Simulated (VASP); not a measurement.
# BaGa2H2 (P-3m1) in VASP: further runs

BaGa2H2 is run at these levels: PBEsol; tasks: single point.

Everything below comes from runs of VASP 6.6.1. Logs are shortened: lines on timing, memory, paths and dates and some standing lists are left out, and cuts for length are marked.

## 1. The cell of the first run

The structure is trigonal, space group P-3m1 (No. 164). The conventional cell has a = 4.484 Å, b = 4.484 Å, c = 4.784 Å, α = 90.00°, β = 90.00°, γ = 120.00°. Ba (site symmetry -3m) has 6 H at 2.65 Å and 12 Ga at 3.43 to 3.62 Å within 3.7 Å. Ga (site symmetry 3m) has 1 H at 1.69 Å within 2.2 Å. H (site symmetry 3m) has 1 Ga at 1.69 Å within 2.2 Å.

## 2. Single point, PBEsol

INCAR reads:

```
PREC = Accurate
ENCUT = 520
EDIFF = 1E-6
ISMEAR = 0
SIGMA = 0.1
LREAL = False
LASPH = True
NELM = 60
ALGO = Normal
ISIF = 2
LWAVE = False
LCHARG = False
GGA = PS
NBANDS = 27
```

KPOINTS reads:

```
regular mesh
0
Gamma
  12 12 8
```

POSCAR reads:

```
BaGa2H2
1.0
    4.4837950711      0.0000000000      0.0000000000
   -2.2418975355      3.8830804369      0.0000000000
    0.0000000000      0.0000000000      4.7839342939
Ba Ga H
1 2 2
Direct
    0.0000000000      0.0000000000      0.0000000000
    0.3333333333      0.6666666667      0.4699448836
    0.6666666667      0.3333333333      0.5300551164
    0.3333333333      0.6666666667      0.1169454023
    0.6666666667      0.3333333333      0.8830545977
```

Potentials or basis: VASP PAW PBE potentials, release 64 (Ba_sv, Ga_d, H).

The run is started by

```console
$ cat potpaw_PBE.64/Ba_sv/POTCAR potpaw_PBE.64/Ga_d/POTCAR potpaw_PBE.64/H/POTCAR > POTCAR
$ mpirun -np 1 vasp_std > vasp.out
```

OUTCAR:

```text
PREC = Accurate
   ENCUT = 520
   EDIFF = 1E-6
   ISMEAR = 0
   LREAL = False
   LASPH = True
   NELM = 60
   ISIF = 2
   GGA = PS

 ion  position               nearest neighbor table
   1  0.000  0.000  0.000-   4 2.65   5 2.65   4 2.65   5 2.65   5 2.65   4 2.65   2 3.43   3 3.43
                             2 3.43   3 3.43   2 3.43   3 3.43   3 3.62   2 3.62   2 3.62   3 3.62
   2  0.333  0.667  0.470-   4 1.69   3 2.60   3 2.60   3 2.60   1 3.43   1 3.43   1 3.43   1 3.62
                             1 3.62   1 3.62
   3  0.667  0.333  0.530-   5 1.69   2 2.60   2 2.60   2 2.60   1 3.43   1 3.43   1 3.43   1 3.62
                             1 3.62   1 3.62
   4  0.333  0.667  0.117-   2 1.69   1 2.65   1 2.65   1 2.65
   5  0.667  0.333  0.883-   3 1.69   1 2.65   1 2.65   1 2.65

  LATTYP: Found a hexagonal cell.
 ALAT       =     4.4837950711
 C/A-ratio  =     1.0669386576

  Lattice vectors:

 A1 = (   4.4837950711,   0.0000000000,   0.0000000000)
 A2 = (  -2.2418975355,   3.8830804369,   0.0000000000)
 A3 = (   0.0000000000,   0.0000000000,   4.7839342939)

Analysis of symmetry for initial positions (statically):
=====================================================================
 Subroutine PRICEL returns:
 Original cell was already a primitive cell.

 Routine SETGRP: Setting up the symmetry group for a
 hexagonal supercell.

 Subroutine GETGRP returns: Found 12 space group operations
 (whereof 12 operations were pure point group operations)
 out of a pool of 24 trial point group operations.

The static configuration has the point symmetry D_3d.

Analysis of symmetry for dynamics (positions and initial velocities):
=====================================================================
 Subroutine PRICEL returns:
 Original cell was already a primitive cell.

 Routine SETGRP: Setting up the symmetry group for a
 hexagonal supercell.

 Subroutine GETGRP returns: Found 12 space group operations
 (whereof 12 operations were pure point group operations)
 out of a pool of 24 trial point group operations.

The dynamic configuration has the point symmetry D_3d.

 Subroutine INISYM returns: Found 12 space group operations
 (whereof 12 operations are pure point group operations),
 and found     1 'primitive' translations

----------------------------------------------------------------------------------------

                                     Primitive cell

  volume of cell :      83.2928

[... 90 lines left out ...]
   LSORBIT =      F    spin-orbit coupling
   LASPH  =      T    aspherical Exc in radial PAW
   ENCUT  =  520.0 eV  38.22 Ry    6.18 a.u.   8.34  8.34  8.89*2*pi/ulx,y,z
   NELM   =     60;   NELMIN=  2; NELMDL= -5     # of ELM steps
   EDIFF  = 0.1E-05   stopping-criterion for ELM
   LREAL  =      F    real-space projection
   EDIFFG = 0.1E-04   stopping-criterion for IOM
   NSW    =      0    number of steps for IOM
   IBRION =     -1    ionic relax: 0-MD 1-quasi-New 2-CG
   NFREE  =      0    steps in history (QN), initial steepest desc. (CG)
   ISIF   =      2    stress and relaxation
   ISYM   =      2    0-nonsym 1-usesym 2-fastsym
   POTIM  = 0.5000    time-step for ionic-motion
   TEBEG  =    0.0;   TEEND  =   0.0 temperature during run
   PSTRESS=    0.0 pullay stress
   NELECT =      38.0000    total number of electrons
   NUPDOWN=      -1.0000    fix difference up-down
   EMIN   =  10.00;   EMAX   =-10.00  energy-range for DOS
   EFERMI =   0.00;   METHOD = LEGACY
   ISMEAR =     0;   SIGMA  =   0.10  broadening in eV -4-tet -1-fermi 0-gaus
   EFERMI_NEDOS =   21; number of points for ismear=-14 and -15
   IALGO  =     38    algorithm
   IMIX   =      4    mixing-type and parameters
     AMIX     =   0.40;   BMIX     =  1.00
     AMIX_MAG =   1.60;   BMIX_MAG =  1.00
  volume/ion in A,a.u.               =      16.66       112.42
  Fermi-wavevector in a.u.,A,eV,Ry     =   1.260280  2.381583 21.610198  1.588305
  Thomas-Fermi vector in A             =   2.393797
   LORBIT       =      0    0 simple, 1 ext, 2 COOP (PROOUT), +10 PAW based schemes
   GGA     = PS    functional components
   LHFCALC =     F    Hartree Fock is set to
   AEXX    =    0.0000 exact exchange contribution
   IVDW    =     0    specifies the selected vdW correction
   LEPSILON=     F    determine dielectric tensor
   LRPA    =     F    only Hartree local field effects (RPA)
 non-spin polarized calculation
 Gauss-broadening in eV      SIGMA  =   0.10
  energy-cutoff  :      520.00
  volume of cell :       83.29
 maximum number of plane-waves:      2274
 NGX is ok and might be reduce to    36
   NGX = 17   NGY = 17   NGZ = 17

 number of electron      38.0000007 magnetization

 Free energy of the ion-electron system (eV)
  ---------------------------------------------------
  ext. energy  EPLUGINS =         0.00000000
  ---------------------------------------------------
  free energy    TOTEN  =       -17.80052778 eV

  energy without entropy =      -17.79893956  energy(sigma->0) =      -17.79973367

 E-fermi :   3.7788     XC(G=0): -10.1117

 val. band max:        3.6744434759   @ k =   0.4167   0.0000   0.0000
 cond. band min:       3.8088534153   @ k =   0.4167   0.0000   0.1250
 fundamental gap:      0.1344099394
 Fermi energy:         3.7787581841

 k-point     1 :       0.0000    0.0000    0.0000
  band No.  band energies     occupation
      1     -23.8859      2.00000
      2     -10.9750      2.00000
      3     -10.8477      2.00000
      4     -10.8477      2.00000
      5     -10.8462      2.00000
      6     -10.8462      2.00000
[... 709 lines left out ...]
     26       8.8832      0.00000
     27       9.0990      0.00000

 [... further k-points ...]
[... 5 lines left out ...]
  --------------------------------------------------------------------------------------
  -------------------------------------------------------------------------------------
  Total        0.2546849      0.2546849      0.1900286      0.0000000      0.0000000      0.0000000
  in kB        4.8989877      4.8989877      3.6552921      0.0000000      0.0000000      0.0000000
  external PRESSURE =       4.4844225 kB  Pullay stress =       0.0000000 kB

 VOLUME and BASIS-vectors are now :
 -----------------------------------------------------------------------------
  energy-cutoff  :      520.00
  volume of cell :       83.29
      direct lattice vectors                 reciprocal lattice vectors
     4.483795071  0.000000000  0.000000000     0.223025358  0.128763750  0.000000000
    -2.241897536  3.883080437  0.000000000     0.000000000  0.257527501  0.000000000
     0.000000000  0.000000000  4.783934294     0.000000000  0.000000000  0.209032971

 POSITION                                       TOTAL-FORCE (eV/Angst)
 -----------------------------------------------------------------------------------
      0.00000      0.00000      0.00000        -0.000000     -0.000000      0.000000
     -0.00000      2.58872      2.24819         0.000000     -0.000000     -0.007175
      2.24190      1.29436      2.53575        -0.000000      0.000000      0.007175
     -0.00000      2.58872      0.55946        -0.000000      0.000000      0.029553
      2.24190      1.29436      4.22448         0.000000     -0.000000     -0.029553
 -----------------------------------------------------------------------------------
    total drift:                               -0.000000      0.000000      0.000000

  FREE ENERGIE OF THE ION-ELECTRON SYSTEM (eV)
  ---------------------------------------------------
  free  energy   TOTEN  =       -17.8005277780 eV

  energy  without entropy=      -17.7989395647  energy(sigma->0) =      -17.79973367
```

stdout:

```text
POSCAR found type information on POSCAR BaGaH
 POSCAR found :  3 types and       5 ions
 scaLAPACK will be used
 -----------------------------------------------------------------------------
|                                                                             |
|                                                                             |
|     You enforced a specific xc type in the INCAR file but a different       |
|     I HOPE YOU KNOW WHAT YOU ARE DOING!                                     |
|                                                                             |
 -----------------------------------------------------------------------------

 LDA part: xc-table for (Slater+PW92), standard interpolation
 POSCAR, INCAR and KPOINTS ok, starting setup
 FFT: planning ... GRIDC
 FFT: planning ... GRID_SOFT
 FFT: planning ... GRID
 WAVECAR not read
 entering main loop
```

Run time: 2 min. Hardware: 1 thread of Intel Xeon 6975P-C (Granite Rapids), shared host; peak memory 0.42 GiB.

What came out:

```yaml
Free_energy: -17.8005 eV
Pressure: 0.4 GPa
Largest_force: 0.030 eV/Å
Band_gap_on_the_k_mesh: zero (bands 19 and 20 overlap by 0.73 eV)
```

Forces in eV/Å, atoms in the order of the input:
```
Ba   0.000  0.000  0.000
Ga   0.000  0.000 -0.007
Ga   0.000  0.000  0.007
H    0.000  0.000  0.030
H    0.000  0.000 -0.030
```

Stress tensor (GPa, compression positive):
```
0.49 0.00 0.00
0.00 0.49 0.00
0.00 0.00 0.37
```

Caveat: the PAW data sets were made with another functional, which shifts forces and pressure a little; spin-orbit coupling is left out, which moves the levels of the heavy elements.

## 3. Single point, PBEsol (17.16 Å³/atom)

This run uses another cell than the first one, of 17.16 Å³/atom.

INCAR reads:

```
SYSTEM = BaGa2H2
  PREC = Accurate
  ENCUT = 520
  EDIFF = 1E-7
  ISMEAR = 0
  SIGMA = 0.1
  LREAL = .False.
  LASPH = .True.
  NELM = 80
  ALGO = Normal
  ISIF = 2
  LWAVE = .False.
  LCHARG = .False.
  GGA = PS
  NBANDS = 27
```

KPOINTS reads:

```
regular mesh
0
Gamma
  12 12 8
  0 0 0
```

POSCAR reads:

```
BaGa2H2
1.0
    4.5113447535      0.0000000000      0.0000000000
   -2.2556723767      3.9069391617      0.0000000000
    0.0000000000      0.0000000000      4.8674545799
Ba Ga H
1 2 2
Direct
    0.0000000000      0.0000000000      0.0000000000
    0.3333333333      0.6666666667      0.4700043304
    0.6666666667      0.3333333333      0.5299956696
    0.3333333333      0.6666666667      0.1223013024
    0.6666666667      0.3333333333      0.8776986976
```

Potentials or basis: VASP PAW PBE potentials, release 64 (Ba_sv, Ga_d, H).

The run is started by

```console
$ cat potpaw_PBE.64/Ba_sv/POTCAR potpaw_PBE.64/Ga_d/POTCAR potpaw_PBE.64/H/POTCAR > POTCAR
$ mpirun -np 1 vasp_std > vasp.out
```

Wall time 2.6 min (1 thread of Intel Xeon 6975P-C (Granite Rapids), shared host); peak memory 0.42 GiB.

Results (log left out):

| Property | Result |
| --- | --- |
| Free energy | -17.7993 eV |
| Pressure | -0.8 GPa |
| Largest force | 0.025 eV/Å |
| Band gap on the k mesh | zero (bands 19 and 20 overlap by 0.70 eV) |

Forces on the atoms (eV/Å):
```
Ba   0.000  0.000  0.000
Ga   0.000  0.000 -0.005
Ga   0.000  0.000  0.005
H    0.000  0.000  0.025
H    0.000  0.000 -0.025
```

Stress tensor (GPa, compression positive):
```
-0.78  0.00  0.00
 0.00 -0.78  0.00
 0.00  0.00 -0.91
```

Levels at points of the mesh, in eV from the Fermi level:
| k point | band 17 | band 18 | band 19 | band 20 | band 21 | band 22 |
| --- | --- | --- | --- | --- | --- | --- |
| (0.00, 0.00, 0.00) | -3.27 | -0.55 | -0.55 | 0.40 | 3.61 | 3.82 |
| (0.50, 0.00, 0.00) | -3.07 | -1.83 | -0.80 | -0.26 | 1.91 | 2.94 |
| (0.00, 0.00, 0.50) | -2.18 | 0.13 | 0.45 | 0.45 | 1.36 | 1.36 |
| (0.50, 0.00, 0.50) | -4.02 | -3.15 | -1.58 | 1.89 | 4.10 | 4.53 |

Caveat: the PAW data sets were made with another functional, which shifts forces and pressure a little; spin-orbit coupling is left out, which moves the levels of the heavy elements.

[end of part 1 of 2]

The gap in the log of VASP goes by the Fermi energy; the results here count the filled bands.